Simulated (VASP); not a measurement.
A run of VASP 6.6.1 is set up as follows.

The input INCAR:

```
SYSTEM = Fe3W
PREC     = Accurate       ! precision mode
ENCUT    = 520            ! plane-wave cutoff, eV
EDIFF    = 1E-6           ! SCF threshold, eV
ISMEAR   = -1             ! smearing method
SIGMA    = 0.1            ! smearing width, eV
LREAL    = .FALSE.        ! projectors in reciprocal space
LASPH    = .TRUE.         ! aspherical terms in the spheres
NELM     = 150            ! most SCF steps
ALGO     = Normal         ! electronic algorithm
ISIF     = 2              ! what is computed and relaxed
LWAVE    = .FALSE.        ! write WAVECAR
LCHARG   = .TRUE.         ! write CHGCAR
ISPIN    = 2              ! spin polarisation
MAGMOM   = 3.5 3.5 3.5 0  ! initial moments
LORBIT   = 11             ! projections on sites
LMAXMIX  = 4              ! l up to which the mixer works
GGA      = B5             ! functional
ALDAX    = 1.0          
AGGAX    = 1.0          
AGGAC    = 1.0          
ALDAC    = 0.0          
IVDW     = 12             ! dispersion correction
VDW_S6   = 1.0          
VDW_S8   = 2.6996       
VDW_A1   = 0.4298       
VDW_A2   = 4.2359       
LELF     = .TRUE.         ! ELF
LVHAR    = .TRUE.       
NBANDS   = 31             ! bands
```

The input KPOINTS:

```
Automatic mesh
0
G
  6 6 6
  0 0 0
```

File POSCAR:

```
Fe3W
1.0
    3.5908104877      0.0000000000      0.0000000000
    0.0000000000      3.5908104877      0.0000000000
    0.0000000000      0.0000000000      3.5908104877
Fe W
3 1
Direct
    0.0000000000      0.5000000000      0.5000000000
    0.5000000000      0.0000000000      0.5000000000
    0.5000000000      0.5000000000      0.0000000000
    0.0000000000      0.0000000000      0.0000000000
```

Potentials or basis: VASP PAW PBE potentials, release 64 (Fe, W_sv).

Command:

```console
$ cat potpaw_PBE.64/Fe/POTCAR potpaw_PBE.64/W_sv/POTCAR > POTCAR
$ mpirun -np 1 vasp_std > vasp.out
```

(1) What does it give for the dispersion energy per atom?

(2) Predict the net moment.

Answers

(1) -1.124 eV.

(2) 1.67 μB per cell.

Run time: the BLYP+D3(BJ) single point behind this (4 atoms in its input) took 2.3 min of wall time on one MPI rank of virtual AMD Turin. The host was shared, so the time is rough.
